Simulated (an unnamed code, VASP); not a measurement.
# Cross-check of GeP3 (GeP3 monolayer (from R-3m)) between VASP and the unnamed code, part 2 of 2

Aim: how closely do two programs agree when they are given the same cell, functional and k mesh? Of the first pair: The structure shown is the start of the unnamed-code relaxation below; VASP solves that cell, so the two are compared at the walk's first step.

VASP 6.6.1 and the unnamed code.

So far: Starting point; the unnamed code: relaxation, PBE; VASP: single point, PBE, start cell, pair 1.

## Step 3: VASP: single point, PBE, start cell, pair 1 (continued)

Level of this step: PBE; plane waves and PAW (Ge_d, P) (VASP).

Numbers of over 12 decimals in the logs are rounded to 6 here.

Parts of OUTCAR (step 3):

```text
ion  position               nearest neighbor table
   1  0.000  0.000  0.455-   4 2.50   3 2.50   5 2.50
   2  0.333  0.667  0.504-   8 2.50   6 2.50   7 2.50
   3  0.363  0.182  0.499-   7 2.11   8 2.11   1 2.50
   4  0.818  0.637  0.499-   7 2.11   6 2.11   1 2.50
   5  0.818  0.182  0.499-   6 2.11   8 2.11   1 2.50
   6  0.970  0.485  0.460-   5 2.11   4 2.11   2 2.50
   7  0.515  0.485  0.460-   3 2.11   4 2.11   2 2.50
   8  0.515  0.030  0.460-   5 2.11   3 2.11   2 2.50

  LATTYP: Found a hexagonal cell.
 ALAT       =     7.0500000000
 C/A-ratio  =     3.7384156028

 Subroutine GETGRP returns: Found 12 space group operations
 (whereof  6 operations were pure point group operations)

The static configuration has the point symmetry C_3v.
 The point group associated with its full space group is D_3d.

 Found      7 irreducible k-points:

   k-points           NKPTS =      7   k-points in BZ     NKDIM =      7   number of bands    NBANDS=     37

   dimension x,y,z NGX =    48 NGY =   48 NGZ =  180
   dimension x,y,z NGXF=    96 NGYF=   96 NGZF=  360

   ENCUT  =  410.0 eV  30.13 Ry    5.49 a.u.  11.64 11.64 43.51*2*pi/ulx,y,z

   NELECT =      58.0000    total number of electrons

 k-points in reciprocal lattice and weights: Automatic mesh
   0.00000000  0.00000000  0.00000000       0.028
   0.16666667 -0.00000000  0.00000000       0.167
   0.33333333 -0.00000000  0.00000000       0.167
   0.50000000 -0.00000000  0.00000000       0.083
   0.16666667  0.16666667  0.00000000       0.167
   0.33333333  0.16666667  0.00000000       0.333
   0.33333333  0.33333333  0.00000000       0.056

 dipolmoment           0.000000      0.000000      0.000003 electrons x Angstroem

 average (electrostatic) potential at core
       1 -82.5516       2 -82.5516       3 -92.2235       4 -92.2235       5 -92.2235
       6 -92.2235       7 -92.2235       8 -92.2235

 E-fermi :  -3.5174

 k-point     1 :       0.0000    0.0000    0.0000
  band No.  band energies     occupation
    ...
     26      -4.7068      2.00000
     27      -4.7068      2.00000
     28      -4.5676      2.00000
     29      -4.5676      2.00000
     30      -3.6833      1.99950
     31      -2.2987      0.00000
     32      -1.9646      0.00000
     33      -1.9646      0.00000
     34      -1.4241      0.00000
     35      -0.1797      0.00000
    ...

 k-point     2 :       0.1667   -0.0000    0.0000
  band No.  band energies     occupation
    ...
     26      -4.6934      2.00000
     27      -4.6400      2.00000
     28      -4.4143      2.00000
     29      -4.2971      2.00000
     30      -3.6133      1.98360
     31      -2.1312      0.00000
     32      -1.6238      0.00000
     33      -1.4874      0.00000
     34      -0.9478      0.00000
     35      -0.1569      0.00000
    ...

 k-point     3 :       0.3333   -0.0000    0.0000
  band No.  band energies     occupation
    ...
     25      -6.0071      2.00000
     26      -4.9246      2.00000
     27      -4.5214      2.00000
     28      -4.0707      2.00000
     29      -3.7675      1.99999
     30      -3.4758      0.22213
     31      -2.0807      0.00000
     32      -1.3064      0.00000
     33      -0.5402      0.00000
     34      -0.4388      0.00000
    ...

  Total        3.7858337      3.7858336      3.6214539      0.0000000      0.0000000      0.0000000
  in kB        5.3467092      5.3467090      5.1145565      0.0000000      0.0000000      0.0000000
  external PRESSURE =       5.2693249 kB  Pullay stress =       0.0000000 kB

  energy-cutoff  :      410.00
  volume of cell :     1134.45
      direct lattice vectors                 reciprocal lattice vectors
     7.050000000  0.000000000  0.000000000     0.141843972  0.081893657  0.000000000
    -3.525000000  6.105479000  0.000000000     0.000000000  0.163787313  0.000000000
     0.000000000  0.000000000 26.355830000     0.000000000  0.000000000  0.037942269

 POSITION                                       TOTAL-FORCE (eV/Angst)
 -----------------------------------------------------------------------------------
      0.00000      0.00000     12.00000         0.000000      0.000000      0.306693
     -0.00000      4.07032     13.27792         0.000000      0.000000     -0.306693
      1.92112      1.10916     13.14880        -1.404150     -0.810686      1.353999
      3.52500      3.88716     13.14880         0.000000      1.621373      1.353999
      5.12887      1.10916     13.14880         1.404150     -0.810686      1.353999
      5.12887      2.96116     12.12912         1.404150      0.810686     -1.353999
      1.92113      2.96116     12.12912        -1.404150      0.810686     -1.353999
      3.52500      0.18316     12.12912         0.000000     -1.621373     -1.353999
 -----------------------------------------------------------------------------------
    total drift:                                0.000000      0.000382     -0.000197

  FREE ENERGIE OF THE ION-ELECTRON SYSTEM (eV)
  ---------------------------------------------------
  free  energy   TOTEN  =       -38.7948127310 eV

  energy  without entropy=      -38.7767743615  energy(sigma->0) =      -38.78579355

 vacuum level on the upper side and lower side of the slab         1.493         1.493

 total charge
# of ion       s       p       d       tot
------------------------------------------
    1        1.243   0.957  10.008  12.208
    2        1.243   0.957  10.008  12.208
    3        1.074   1.433   0.000   2.507
    4        1.074   1.433   0.000   2.507
    5        1.074   1.433   0.000   2.507
    6        1.074   1.433   0.000   2.507
    7        1.074   1.433   0.000   2.507
    8        1.074   1.433   0.000   2.507
--------------------------------------------------
tot          8.929  10.513  20.016  39.458

[... 3 further parts left out ...]
```

## Step 4: Side by side

Known differences besides the potentials themselves: the unnamed code cuts the interaction across the vacuum, VASP repeats the sheet with a dipole correction (LDIPOL); the cutoff is 420 eV in the unnamed code and 410 eV in VASP. Total energies have different zeros and are not compared.

Forces (eV/Å; atoms numbered as in POSCAR):

```tsv
atom	unnamed code x, y, z	VASP x, y, z
Ge1	0.000, 0.000, 0.286	0.000, 0.000, 0.307
Ge2	0.000, 0.000, -0.286	0.000, 0.000, -0.307
P3	-1.442, -0.833, 1.402	-1.404, -0.811, 1.354
P4	0.000, 1.665, 1.402	0.000, 1.621, 1.354
P5	1.442, -0.833, 1.402	1.404, -0.811, 1.354
P6	1.442, 0.833, -1.402	1.404, 0.811, -1.354
P7	-1.442, 0.833, -1.402	-1.404, 0.811, -1.354
P8	0.000, -1.665, -1.402	0.000, -1.621, -1.354
```

The forces differ by 33 meV/Å r.m.s., which is 3.1 % of the r.m.s. force of 1.060 eV/Å (both taken over all components). Where the cell holds vacuum, a pressure given here is an average over it and none of the material.

## Step 5: unnamed code: relaxation, PBE

This run makes the geometry at which the two programs are then compared.

The structure compared here is the end of the unnamed-code relaxation.

This is the run of step 2 again, met here at its other cell.

## Step 6: VASP: single point, PBE, relaxed cell, pair 2

The same cell, functional, mesh and smearing now go to VASP, with its own data sets.

The input, INCAR:

```
SYSTEM = GeP3
PREC = Accurate
ENCUT = 410
EDIFF = 1E-06
NELM = 120
ISMEAR = -1
SIGMA = 0.02
LREAL = .FALSE.
ALGO = Normal
GGA = PE
NBANDS = 37
LORBIT = 11
LWAVE = .FALSE.
LCHARG = .FALSE.
ISIF = 2
LDIPOL = .TRUE.
IDIPOL = 3
DIPOL = 0.5 0.5 0.48
LVHAR = .TRUE.
LASPH = .TRUE.
GGA_COMPAT = .FALSE.
NELMDL = -8
KPAR = 2
```

The input, POSCAR:

```
GeP3
1.0
    6.9816676595      0.0000000000      0.0000000000
   -3.4908338298      6.0463015539      0.0000000000
    0.0000000000      0.0000000000     26.3558299655
Ge P
2 6
Direct
    0.0000000000      0.0000000000      0.4646296915
    0.3333333333      0.6666666667      0.4944718444
    0.3587568552      0.1793784276      0.5032044070
    0.8206215724      0.6412431448      0.5032044070
    0.8206215724      0.1793784276      0.5032044070
    0.9745764781      0.4872882391      0.4558971289
    0.5127117609      0.4872882391      0.4558971289
    0.5127117609      0.0254235219      0.4558971289
```

The input, KPOINTS:

```
Automatic mesh
0
Gamma
6 6 1
0 0 0
```

The projector-augmented-wave data sets are Ge_d and P (PBE family, release 64).

Launch:

```sh
> mpirun -np 2 vasp_std
```

Log:

```text
[... set-up lines as in an earlier step ...]
 entering main loop
       N       E                     dE             d eps       ncg     rms          rms(c)
DAV:   1     0.371887657318E+03    0.37189E+03   -0.20182E+04   646   0.104E+03
DAV:   2     0.145776162580E+02   -0.35731E+03   -0.35066E+03   770   0.221E+02
DAV:   3    -0.380422582856E+02   -0.52620E+02   -0.52363E+02   684   0.996E+01
DAV:   4    -0.399436154693E+02   -0.19014E+01   -0.18873E+01   660   0.257E+01
[...]
DAV:  24    -0.394926799833E+02   -0.71913E-05   -0.21353E-07   434   0.930E-04    0.447E-04
DAV:  25    -0.394926836382E+02   -0.36549E-05   -0.11769E-07   423   0.796E-04    0.786E-05
DAV:  26    -0.394926843046E+02   -0.66640E-06   -0.96766E-09   344   0.419E-04
   1 F= -.39492684E+02 E0= -.39484226E+02  d E =-.169157E-01
```

From OUTCAR (step 6):

```text
  Total       -0.3336748     -0.3336748     -0.3253178      0.0000000      0.0000000     -0.0000000
  in kB       -0.4805165     -0.4805165     -0.4684819      0.0000000      0.0000000     -0.0000000
  external PRESSURE =      -0.4765050 kB  Pullay stress =       0.0000000 kB

 POSITION                                       TOTAL-FORCE (eV/Angst)
 -----------------------------------------------------------------------------------
      0.00000      0.00000     12.24570        -0.000000      0.000000      0.022745
     -0.00000      4.03087     13.03222        -0.000000      0.000000     -0.022745
      1.87854      1.08458     13.26237         0.015146      0.008745     -0.049808
      3.49083      3.87715     13.26237         0.000000     -0.017489     -0.049808
      5.10313      1.08458     13.26237        -0.015146      0.008745     -0.049808
      5.10313      2.94629     12.01555        -0.015146     -0.008745      0.049808
      1.87854      2.94629     12.01555         0.015146     -0.008745      0.049808
      3.49083      0.15372     12.01555        -0.000000      0.017489      0.049808
 -----------------------------------------------------------------------------------
    total drift:                                0.000001     -0.000000     -0.000631

  FREE ENERGIE OF THE ION-ELECTRON SYSTEM (eV)
  ---------------------------------------------------
  free  energy   TOTEN  =       -39.4926843046 eV

  energy  without entropy=      -39.4757686082  energy(sigma->0) =      -39.48422646

[... 1 part as in an earlier step ...]

[... 2 further parts left out ...]
[key lines of the parts left out:]
E-fermi :  -3.4147
```

## Step 7: Differences

Forces (eV/Å; atoms numbered as in POSCAR):

```tsv
atom	unnamed code x, y, z	VASP x, y, z
Ge1	0.000, 0.000, -0.002	0.000, 0.000, 0.023
Ge2	0.000, 0.000, 0.002	0.000, 0.000, -0.023
P3	0.001, 0.000, 0.000	0.015, 0.009, -0.050
P4	0.000, -0.001, 0.000	0.000, -0.017, -0.050
P5	-0.001, 0.000, 0.000	-0.015, 0.009, -0.050
P6	-0.001, 0.000, 0.000	-0.015, -0.009, 0.050
P7	0.001, 0.000, 0.000	0.015, -0.009, 0.050
P8	0.000, 0.001, 0.000	0.000, 0.017, 0.050
```

The forces differ by 27 meV/Å r.m.s., where the r.m.s. force is 0.001 eV/Å in the unnamed code and 0.027 eV/Å in VASP: the atoms lie near their places of rest in the unnamed code, so a percentage would say little (all taken over all components). Where the cell holds vacuum, a pressure given here is an average over it and none of the material.

## Step 8: What came out

```yaml
r_m_s_force_difference_single_point_pbe_start_cell_pair_1: 3.1 % of the r.m.s. force
r_m_s_force_difference_single_point_pbe_relaxed_cell_pair_2: 27 meV/Å
```

What this shows: The r.m.s. force difference is 27 meV/Å (single point, PBE, relaxed cell, pair 2), beyond the 12 meV/Å picked in this series as the mark of a large difference. What causes the difference of the single point, PBE, start cell, pair 1 pair stays open here. What causes the difference of the single point, PBE, relaxed cell, pair 2 pair stays open here. How closely two codes agree says nothing of how well the functional describes the real material.

[Lines on the potential files, build, host, timing and source positions are cut from VASP's logs without a mark.]

[Logs are printed without paths, hosts, clocks, repeated set-up lines and the standing remarks that a program may print on its own settings, such as how far it seeks lower states.]

[Hosts, paths, dates, database ids (printed as entryN), source tags and the programs' standing remarks are cut or masked in the printed files.]

[VASP runs that did not converge can be left out without a line of their own.]
